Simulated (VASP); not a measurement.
# LaB6: molecular dynamics, part 2 of 3

How do the atoms of LaB6 move at these temperatures? The start is a cell from a database of measured crystal structures.

VASP 6.6.1; PBE with D3(BJ); plane waves and PAW (La, B).

So far. Step 2 (Relax the host): The run ended after 5 ionic steps, 0.040 eV below its first step, once forces and stress met EDIFFG = -0.02.

## 3. Molecular dynamics

System of this step: LaB6. The structure is cubic, space group Pm-3m (No. 221). Conventional cell: a = 4.123 Å, b = 4.123 Å, c = 4.123 Å, α = 90.00°, β = 90.00°, γ = 90.00°. Nearest to La lie 24 B at 3.03 Å. Nearest to B lie 6 B at 1.64 to 2.48 Å and 4 La at 3.03 Å. Farther neighbours are not listed.

Few k-points, a looser threshold and, at fixed cell, a modest cutoff make many steps affordable, at some cost in the accuracy of forces and more in that of pressure. The electronic smearing is set to the highest ionic temperature of the stage, and to no less than 300 K.

File INCAR:

```
SYSTEM = LaB6
PREC = Normal
ENCUT = 280
EDIFF = 1E-04
NELM = 120
ISMEAR = -1
SIGMA = 0.0259
LREAL = Auto
ALGO = VeryFast
GGA = PE
IVDW = 12
NBANDS = 80
LASPH = .TRUE.
LWAVE = .FALSE.
LCHARG = .FALSE.
KPAR = 4
IBRION = 0
NSW = 150
POTIM = 1
TEBEG = 100
TEEND = 100
ISYM = 0
ISIF = 2
NELMIN = 4
MAXMIX = 40
NBLOCK = 1
RANDOM_SEED = 402493 0 0
NWRITE = 1
MDALGO = 4
NHC_NCHAINS = 3
NHC_PERIOD = 40
```

File POSCAR:

```
LaB6
1.0
   -4.1232173331      4.1232173331      4.1232173331
    4.1232173331     -4.1232173331      4.1232173331
    4.1232173331      4.1232173331     -4.1232173331
La B
4 24
Direct
    0.0000000000      0.0000000000      0.0000000000
    0.5000000000      0.5000000000      0.0000000000
    0.5000000000      0.0000000000      0.5000000000
    0.0000000000      0.5000000000      0.5000000000
    0.6503000299      0.6503000299      0.5000000000
    0.1503000299      0.1503000299      0.5000000000
    0.1503000299      0.6503000299      0.0000000000
    0.6503000299      0.1503000299      0.0000000000
    0.3496999701      0.3496999701      0.5000000000
    0.8496999701      0.8496999701      0.5000000000
    0.8496999701      0.3496999701      0.0000000000
    0.3496999701      0.8496999701      0.0000000000
    0.6503000299      0.5000000000      0.6503000299
    0.1503000299      0.0000000000      0.6503000299
    0.1503000299      0.5000000000      0.1503000299
    0.6503000299      0.0000000000      0.1503000299
    0.5000000000      0.6503000299      0.6503000299
    0.0000000000      0.1503000299      0.6503000299
    0.0000000000      0.6503000299      0.1503000299
    0.5000000000      0.1503000299      0.1503000299
    0.3496999701      0.5000000000      0.3496999701
    0.8496999701      0.0000000000      0.3496999701
    0.8496999701      0.5000000000      0.8496999701
    0.3496999701      0.0000000000      0.8496999701
    0.5000000000      0.3496999701      0.3496999701
    0.0000000000      0.8496999701      0.3496999701
    0.0000000000      0.3496999701      0.8496999701
    0.5000000000      0.8496999701      0.8496999701
```

File KPOINTS:

```
Automatic mesh
0
Gamma
2 2 2
0 0 0
```

The projector-augmented-wave data sets are La and B (PBE family, release 64).

Run with:

```
> mpirun -np 4 vasp_std
```

Log:

```text
[banner, memory and clock lines left out]
running    4 mpi-ranks, on    1 nodes
 distrk:  each k-point on    1 cores,    4 groups
 distr:  one band on    1 cores,    1 groups

 POSCAR found type information on POSCAR LaB
 POSCAR found :  2 types and      28 ions
 LDA part: xc-table for (Slater+PW92), standard interpolation
 POSCAR, INCAR and KPOINTS ok, starting setup
 FFT: planning ... GRIDC
 FFT: planning ... GRID_SOFT
 FFT: planning ... GRID
 WAVECAR not read
 prediction of wavefunctions initialized - no I/O
 entering main loop
       N       E                     dE             d eps       ncg     rms          rms(c)
RMM:   1     0.103455811784E+04    0.10346E+04   -0.22085E+04   640   0.106E+03
RMM:   2     0.280941969443E+03   -0.75362E+03   -0.58600E+03   640   0.233E+02
RMM:   3     0.187584802829E+03   -0.93357E+02   -0.92427E+02   640   0.221E+02
RMM:   4     0.395980858330E+02   -0.14799E+03   -0.82243E+02   640   0.140E+02
RMM:   5    -0.308334381246E+02   -0.70432E+02   -0.45863E+02   640   0.188E+02
RMM:   6    -0.811132830135E+02   -0.50280E+02   -0.37876E+02   640   0.128E+02
RMM:   7    -0.116697059567E+03   -0.35584E+02   -0.28474E+02   640   0.145E+02
RMM:   8    -0.141495129193E+03   -0.24798E+02   -0.22434E+02   640   0.121E+02
RMM:   9    -0.204251810558E+03   -0.62757E+02   -0.60648E+02  1851   0.117E+02
RMM:  10    -0.209940708336E+03   -0.56889E+01   -0.70154E+01  1835   0.255E+01
RMM:  11    -0.211248567906E+03   -0.13079E+01   -0.11584E+01  1991   0.105E+01
RMM:  12    -0.211713243427E+03   -0.46468E+00   -0.42747E+00  2140   0.552E+00    0.196E+01
RMM:  13    -0.194557253077E+03    0.17156E+02   -0.41501E+01  2096   0.172E+01    0.105E+01
RMM:  14    -0.193422849330E+03    0.11344E+01   -0.26727E+01  2054   0.120E+01    0.452E+00
RMM:  15    -0.193788904629E+03   -0.36606E+00   -0.83275E+00  1847   0.115E+01    0.334E+00
RMM:  16    -0.193397473952E+03    0.39143E+00   -0.18584E+00  1873   0.461E+00    0.145E+00
RMM:  17    -0.193556259132E+03   -0.15879E+00   -0.24301E+00  1926   0.399E+00    0.795E-01
RMM:  18    -0.193572750386E+03   -0.16491E-01   -0.54967E-01  2084   0.193E+00    0.591E-01
RMM:  19    -0.193601431313E+03   -0.28681E-01   -0.47837E-01  2121   0.140E+00    0.455E-01
RMM:  20    -0.193625305611E+03   -0.23874E-01   -0.29914E-01  2129   0.123E+00    0.246E-01
RMM:  21    -0.193645790615E+03   -0.20485E-01   -0.24471E-01  2135   0.107E+00    0.112E-01
RMM:  22    -0.193662725329E+03   -0.16935E-01   -0.18007E-01  2141   0.821E-01    0.905E-02
RMM:  23    -0.193674338304E+03   -0.11613E-01   -0.12516E-01  2060   0.720E-01    0.866E-02
RMM:  24    -0.193684871395E+03   -0.10533E-01   -0.11359E-01  2011   0.652E-01    0.413E-02
RMM:  25    -0.193691999908E+03   -0.71285E-02   -0.76190E-02  2036   0.586E-01    0.415E-02
RMM:  26    -0.193699352119E+03   -0.73522E-02   -0.75656E-02  1917   0.527E-01    0.625E-02
RMM:  27    -0.193703782725E+03   -0.44306E-02   -0.47884E-02  1892   0.480E-01    0.806E-02
RMM:  28    -0.193708359501E+03   -0.45768E-02   -0.49063E-02  1855   0.438E-01    0.988E-02
RMM:  29    -0.193711192816E+03   -0.28333E-02   -0.30596E-02  1811   0.393E-01    0.122E-01
RMM:  30    -0.193714124002E+03   -0.29312E-02   -0.31622E-02  1804   0.364E-01    0.128E-01
[...]
RMM:  37    -0.193722927655E+03   -0.56053E-03   -0.59518E-03  1497   0.205E-01    0.233E-01
RMM:  38    -0.193723476736E+03   -0.54908E-03   -0.60420E-03  1455   0.191E-01    0.239E-01
RMM:  39    -0.193723771829E+03   -0.29509E-03   -0.40355E-03  1455   0.177E-01    0.229E-01
RMM:  40    -0.193724056041E+03   -0.28421E-03   -0.38859E-03  1420   0.165E-01    0.220E-01
RMM:  41    -0.193724285722E+03   -0.22968E-03   -0.27840E-03  1394   0.156E-01    0.216E-01
RMM:  42    -0.193724532410E+03   -0.24669E-03   -0.26375E-03  1370   0.143E-01    0.220E-01
RMM:  43    -0.193724702214E+03   -0.16980E-03   -0.19613E-03  1346   0.135E-01    0.221E-01
RMM:  44    -0.193724807075E+03   -0.10486E-03   -0.18014E-03  1328   0.127E-01    0.213E-01
RMM:  45    -0.193724939668E+03   -0.13259E-03   -0.14185E-03  1299   0.126E-01    0.215E-01
RMM:  46    -0.193725048226E+03   -0.10856E-03   -0.12262E-03  1268   0.110E-01    0.216E-01
RMM:  47    -0.193725148030E+03   -0.99804E-04   -0.10733E-03  1253   0.111E-01    0.218E-01
RMM:  48    -0.193725225548E+03   -0.77518E-04   -0.84253E-04  1197   0.970E-02
      1 T=   100. E= -.20076790E+03 F= -.20111629E+03 E0= -.20109924E+03  EK= 0.34839E+00 SP= -.14E-05 SK= 0.13E-05
 bond charge predicted
       N       E                     dE             d eps       ncg     rms          rms(c)
RMM:   1    -0.193716132347E+03    0.90157E-02   -0.48508E-01  1666   0.232E+00    0.260E-01
RMM:   2    -0.193719830969E+03   -0.36986E-02   -0.44742E-02  1740   0.731E-01    0.185E-01
RMM:   3    -0.193724715010E+03   -0.48840E-02   -0.19347E-02  1761   0.483E-01    0.300E-01
RMM:   4    -0.193719570176E+03    0.51448E-02   -0.25986E-02  1766   0.553E-01    0.508E-01
RMM:   5    -0.193722995761E+03   -0.34256E-02   -0.44254E-02  1841   0.616E-01    0.705E-01
RMM:   6    -0.193722348670E+03    0.64709E-03   -0.48638E-03  1689   0.243E-01    0.580E-01
RMM:   7    -0.193720362767E+03    0.19859E-02   -0.22544E-03  1490   0.210E-01    0.457E-01
RMM:   8    -0.193719805345E+03    0.55742E-03   -0.27046E-03  1521   0.191E-01    0.455E-01
RMM:   9    -0.193720505133E+03   -0.69979E-03   -0.48378E-04  1068   0.128E-01    0.498E-01
RMM:  10    -0.193721364673E+03   -0.85954E-03   -0.12028E-03  1280   0.120E-01    0.515E-01
RMM:  11    -0.193722137100E+03   -0.77243E-03   -0.87929E-04  1236   0.142E-01    0.543E-01
RMM:  12    -0.193721837148E+03    0.29995E-03   -0.29202E-04  1009   0.103E-01    0.523E-01
RMM:  13    -0.193720995651E+03    0.84150E-03   -0.48598E-04  1002   0.104E-01    0.473E-01
RMM:  14    -0.193720304083E+03    0.69157E-03   -0.71893E-04  1249   0.104E-01    0.432E-01
RMM:  15    -0.193720025527E+03    0.27856E-03   -0.32912E-04   989   0.134E-01    0.396E-01
RMM:  16    -0.193721367546E+03   -0.13420E-02   -0.10220E-03  1124   0.165E-01    0.481E-01
RMM:  17    -0.193721250753E+03    0.11679E-03   -0.18436E-04   878   0.919E-02    0.473E-01
RMM:  18    -0.193720996618E+03    0.25413E-03   -0.96490E-05   858   0.754E-02    0.458E-01
RMM:  19    -0.193720799495E+03    0.19712E-03   -0.12157E-04   852   0.744E-02    0.446E-01
RMM:  20    -0.193720617123E+03    0.18237E-03   -0.10667E-04   847   0.742E-02    0.432E-01
RMM:  21    -0.193720891590E+03   -0.27447E-03   -0.92296E-05   858   0.819E-02    0.430E-01
RMM:  22    -0.193720882885E+03    0.87056E-05   -0.60857E-05   838   0.577E-02
[...]
39 T=    78. E= -.20076559E+03 F= -.20097174E+03 E0= -.20095636E+03  EK= 0.27401E+00 SP= -.12E+00 SK= 0.49E-01
     41 T=    75. E= -.20076594E+03 F= -.20095447E+03 E0= -.20093995E+03  EK= 0.26255E+00 SP= -.12E+00 SK= 0.50E-01
     43 T=    69. E= -.20076598E+03 F= -.20092801E+03 E0= -.20091427E+03  EK= 0.24139E+00 SP= -.13E+00 SK= 0.50E-01
     45 T=    61. E= -.20076612E+03 F= -.20089457E+03 E0= -.20088130E+03  EK= 0.21233E+00 SP= -.14E+00 SK= 0.51E-01
     47 T=    52. E= -.20076622E+03 F= -.20086100E+03 E0= -.20084775E+03  EK= 0.18243E+00 SP= -.14E+00 SK= 0.53E-01
     49 T=    47. E= -.20076609E+03 F= -.20083871E+03 E0= -.20082504E+03  EK= 0.16353E+00 SP= -.15E+00 SK= 0.54E-01
     51 T=    47. E= -.20076618E+03 F= -.20083792E+03 E0= -.20082350E+03  EK= 0.16578E+00 SP= -.15E+00 SK= 0.56E-01
     53 T=    54. E= -.20076604E+03 F= -.20085814E+03 E0= -.20084285E+03  EK= 0.18956E+00 SP= -.15E+00 SK= 0.57E-01
     55 T=    64. E= -.20076624E+03 F= -.20088774E+03 E0= -.20087168E+03  EK= 0.22293E+00 SP= -.16E+00 SK= 0.58E-01
     57 T=    71. E= -.20076608E+03 F= -.20090821E+03 E0= -.20089172E+03  EK= 0.24809E+00 SP= -.16E+00 SK= 0.58E-01
     59 T=    72. E= -.20076592E+03 F= -.20090682E+03 E0= -.20089047E+03  EK= 0.25155E+00 SP= -.17E+00 SK= 0.58E-01
     61 T=    66. E= -.20076606E+03 F= -.20088363E+03 E0= -.20086794E+03  EK= 0.23270E+00 SP= -.17E+00 SK= 0.58E-01
     63 T=    58. E= -.20076481E+03 F= -.20084937E+03 E0= -.20083462E+03  EK= 0.20374E+00 SP= -.18E+00 SK= 0.59E-01
     65 T=    52. E= -.20076532E+03 F= -.20082535E+03 E0= -.20081152E+03  EK= 0.18288E+00 SP= -.18E+00 SK= 0.60E-01
     67 T=    53. E= -.20076539E+03 F= -.20082388E+03 E0= -.20081073E+03  EK= 0.18501E+00 SP= -.19E+00 SK= 0.61E-01
     69 T=    61. E= -.20076520E+03 F= -.20084804E+03 E0= -.20083524E+03  EK= 0.21351E+00 SP= -.19E+00 SK= 0.63E-01
     71 T=    73. E= -.20076557E+03 F= -.20088742E+03 E0= -.20087465E+03  EK= 0.25761E+00 SP= -.20E+00 SK= 0.63E-01
     73 T=    85. E= -.20076568E+03 F= -.20092134E+03 E0= -.20090830E+03  EK= 0.29743E+00 SP= -.20E+00 SK= 0.63E-01
     75 T=    89. E= -.20076495E+03 F= -.20093060E+03 E0= -.20091689E+03  EK= 0.31390E+00 SP= -.21E+00 SK= 0.62E-01
     77 T=    86. E= -.20076568E+03 F= -.20091227E+03 E0= -.20089763E+03  EK= 0.30119E+00 SP= -.22E+00 SK= 0.61E-01
     79 T=    77. E= -.20076582E+03 F= -.20087450E+03 E0= -.20085884E+03  EK= 0.26903E+00 SP= -.22E+00 SK= 0.61E-01
     81 T=    68. E= -.20076562E+03 F= -.20083726E+03 E0= -.20082084E+03  EK= 0.23709E+00 SP= -.23E+00 SK= 0.61E-01
     83 T=    64. E= -.20076547E+03 F= -.20081821E+03 E0= -.20080159E+03  EK= 0.22296E+00 SP= -.23E+00 SK= 0.62E-01
     85 T=    66. E= -.20076579E+03 F= -.20082129E+03 E0= -.20080511E+03  EK= 0.23058E+00 SP= -.24E+00 SK= 0.63E-01
     87 T=    71. E= -.20076505E+03 F= -.20083228E+03 E0= -.20081705E+03  EK= 0.24762E+00 SP= -.24E+00 SK= 0.63E-01
     89 T=    73. E= -.20076594E+03 F= -.20083487E+03 E0= -.20082060E+03  EK= 0.25502E+00 SP= -.25E+00 SK= 0.64E-01
     91 T=    69. E= -.20076613E+03 F= -.20081593E+03 E0= -.20080232E+03  EK= 0.24160E+00 SP= -.26E+00 SK= 0.64E-01
     93 T=    61. E= -.20076579E+03 F= -.20078175E+03 E0= -.20076853E+03  EK= 0.21308E+00 SP= -.26E+00 SK= 0.66E-01
     95 T=    53. E= -.20076556E+03 F= -.20075018E+03 E0= -.20073714E+03  EK= 0.18653E+00 SP= -.27E+00 SK= 0.67E-01
     97 T=    50. E= -.20076575E+03 F= -.20073611E+03 E0= -.20072297E+03  EK= 0.17678E+00 SP= -.28E+00 SK= 0.70E-01
     99 T=    53. E= -.20076572E+03 F= -.20074014E+03 E0= -.20072660E+03  EK= 0.18556E+00 SP= -.28E+00 SK= 0.73E-01
    101 T=    58. E= -.20076582E+03 F= -.20075221E+03 E0= -.20073789E+03  EK= 0.20277E+00 SP= -.29E+00 SK= 0.75E-01
    103 T=    62. E= -.20076611E+03 F= -.20076031E+03 E0= -.20074496E+03  EK= 0.21635E+00 SP= -.30E+00 SK= 0.77E-01
    105 T=    63. E= -.20076517E+03 F= -.20075960E+03 E0= -.20074322E+03  EK= 0.22265E+00 SP= -.31E+00 SK= 0.79E-01
    107 T=    65. E= -.20076529E+03 F= -.20076034E+03 E0= -.20074324E+03  EK= 0.22949E+00 SP= -.31E+00 SK= 0.80E-01
    109 T=    71. E= -.20076492E+03 F= -.20077337E+03 E0= -.20075604E+03  EK= 0.24942E+00 SP= -.32E+00 SK= 0.81E-01
    111 T=    82. E= -.20076459E+03 F= -.20080595E+03 E0= -.20078897E+03  EK= 0.28956E+00 SP= -.33E+00 SK= 0.81E-01
    113 T=    98. E= -.20076412E+03 F= -.20085113E+03 E0= -.20083507E+03  EK= 0.34340E+00 SP= -.34E+00 SK= 0.80E-01
    115 T=   112. E= -.20076489E+03 F= -.20089190E+03 E0= -.20087697E+03  EK= 0.39235E+00 SP= -.34E+00 SK= 0.78E-01
    117 T=   119. E= -.20076542E+03 F= -.20090747E+03 E0= -.20089337E+03  EK= 0.41640E+00 SP= -.35E+00 SK= 0.75E-01
    119 T=   116. E= -.20076557E+03 F= -.20089017E+03 E0= -.20087645E+03  EK= 0.40721E+00 SP= -.35E+00 SK= 0.71E-01
    121 T=   107. E= -.20076519E+03 F= -.20084954E+03 E0= -.20083597E+03  EK= 0.37403E+00 SP= -.36E+00 SK= 0.69E-01
    123 T=    96. E= -.20076436E+03 F= -.20080542E+03 E0= -.20079189E+03  EK= 0.33673E+00 SP= -.36E+00 SK= 0.67E-01
    125 T=    89. E= -.20076538E+03 F= -.20077569E+03 E0= -.20076187E+03  EK= 0.31122E+00 SP= -.37E+00 SK= 0.65E-01
    127 T=    86. E= -.20076582E+03 F= -.20076023E+03 E0= -.20074570E+03  EK= 0.30021E+00 SP= -.37E+00 SK= 0.64E-01
    129 T=    84. E= -.20076608E+03 F= -.20075069E+03 E0= -.20073515E+03  EK= 0.29522E+00 SP= -.37E+00 SK= 0.63E-01
    131 T=    82. E= -.20076616E+03 F= -.20073756E+03 E0= -.20072097E+03  EK= 0.28677E+00 SP= -.38E+00 SK= 0.62E-01
    133 T=    78. E= -.20076641E+03 F= -.20071938E+03 E0= -.20070195E+03  EK= 0.27302E+00 SP= -.38E+00 SK= 0.62E-01
    135 T=    74. E= -.20076562E+03 F= -.20070134E+03 E0= -.20068344E+03  EK= 0.26039E+00 SP= -.39E+00 SK= 0.61E-01
    137 T=    74. E= -.20076505E+03 F= -.20069401E+03 E0= -.20067603E+03  EK= 0.25831E+00 SP= -.39E+00 SK= 0.61E-01
    139 T=    78. E= -.20076533E+03 F= -.20070347E+03 E0= -.20068577E+03  EK= 0.27247E+00 SP= -.40E+00 SK= 0.61E-01
    141 T=    86. E= -.20076351E+03 F= -.20072489E+03 E0= -.20070789E+03  EK= 0.30125E+00 SP= -.40E+00 SK= 0.61E-01
    143 T=    96. E= -.20076487E+03 F= -.20075476E+03 E0= -.20073877E+03  EK= 0.33598E+00 SP= -.41E+00 SK= 0.60E-01
    145 T=   105. E= -.20076573E+03 F= -.20077947E+03 E0= -.20076460E+03  EK= 0.36658E+00 SP= -.41E+00 SK= 0.58E-01
    147 T=   111. E= -.20076574E+03 F= -.20079370E+03 E0= -.20077971E+03  EK= 0.38776E+00 SP= -.42E+00 SK= 0.56E-01
    149 T=   115. E= -.20076594E+03 F= -.20080229E+03 E0= -.20078873E+03  EK= 0.40302E+00 SP= -.42E+00 SK= 0.54E-01
Information: wavefunction orthogonal band   77  0.8925
Information: wavefunction orthogonal band   68  0.8857
 bond charge predicted
 prediction of wavefunctions
       N       E                     dE             d eps       ncg     rms          rms(c)
RMM:   1    -0.193413078710E+03   -0.22590E-02   -0.65889E-03  1260   0.738E-01    0.305E-02
RMM:   2    -0.193413980817E+03   -0.90211E-03   -0.89721E-03  1540   0.229E-01    0.271E-02
RMM:   3    -0.193414315170E+03   -0.33435E-03   -0.33486E-03  1117   0.181E-01    0.246E-02
RMM:   4    -0.193414665336E+03   -0.35017E-03   -0.35354E-03   930   0.131E-01    0.244E-02
RMM:   5    -0.193414905244E+03   -0.23991E-03   -0.23826E-03   879   0.128E-01    0.254E-02
RMM:   6    -0.193415151448E+03   -0.24620E-03   -0.24493E-03   870   0.117E-01    0.292E-02
RMM:   7    -0.193415341381E+03   -0.18993E-03   -0.18089E-03   864   0.117E-01    0.378E-02
RMM:   8    -0.193415518378E+03   -0.17700E-03   -0.17855E-03   851   0.106E-01    0.387E-02
RMM:   9    -0.193415650559E+03   -0.13218E-03   -0.13658E-03   841   0.102E-01    0.386E-02
RMM:  10    -0.193415774538E+03   -0.12398E-03   -0.12977E-03   838   0.946E-02    0.372E-02
RMM:  11    -0.193415871585E+03   -0.97047E-04   -0.10280E-03   836   0.904E-02    0.357E-02
RMM:  12    -0.193415968764E+03   -0.97179E-04   -0.95446E-04   831   0.851E-02
    150 T=   117. E= -.20076613E+03 F= -.20080734E+03 E0= -.20079378E+03  EK= 0.41123E+00 SP= -.42E+00 SK= 0.52E-01
Information: wavefunction orthogonal band   62  0.7445
Information: wavefunction orthogonal band   63  0.8840
Information: wavefunction orthogonal band   77  0.8992
 bond charge predicted
 prediction of wavefunctions
 wavefunctions rotated
```

Elapsed: 65 min, on 4 MPI ranks of Intel Xeon Platinum 8488C (Sapphire Rapids), shared host; peak memory 1.4 GiB.

(Continued in part 3 of 3.)

[Lines on the potential files, build, host, timing and source positions are cut from VASP's logs without a mark.]

[Logs are printed without paths, hosts, clocks, repeated set-up lines and the standing remarks that a program may print on its own settings, such as how far it seeks lower states.]

[Hosts, paths, dates, database ids (printed as entryN), source tags and the programs' standing remarks are cut or masked in the printed files.]

[Runs that stopped without an error message from VASP are left out.]
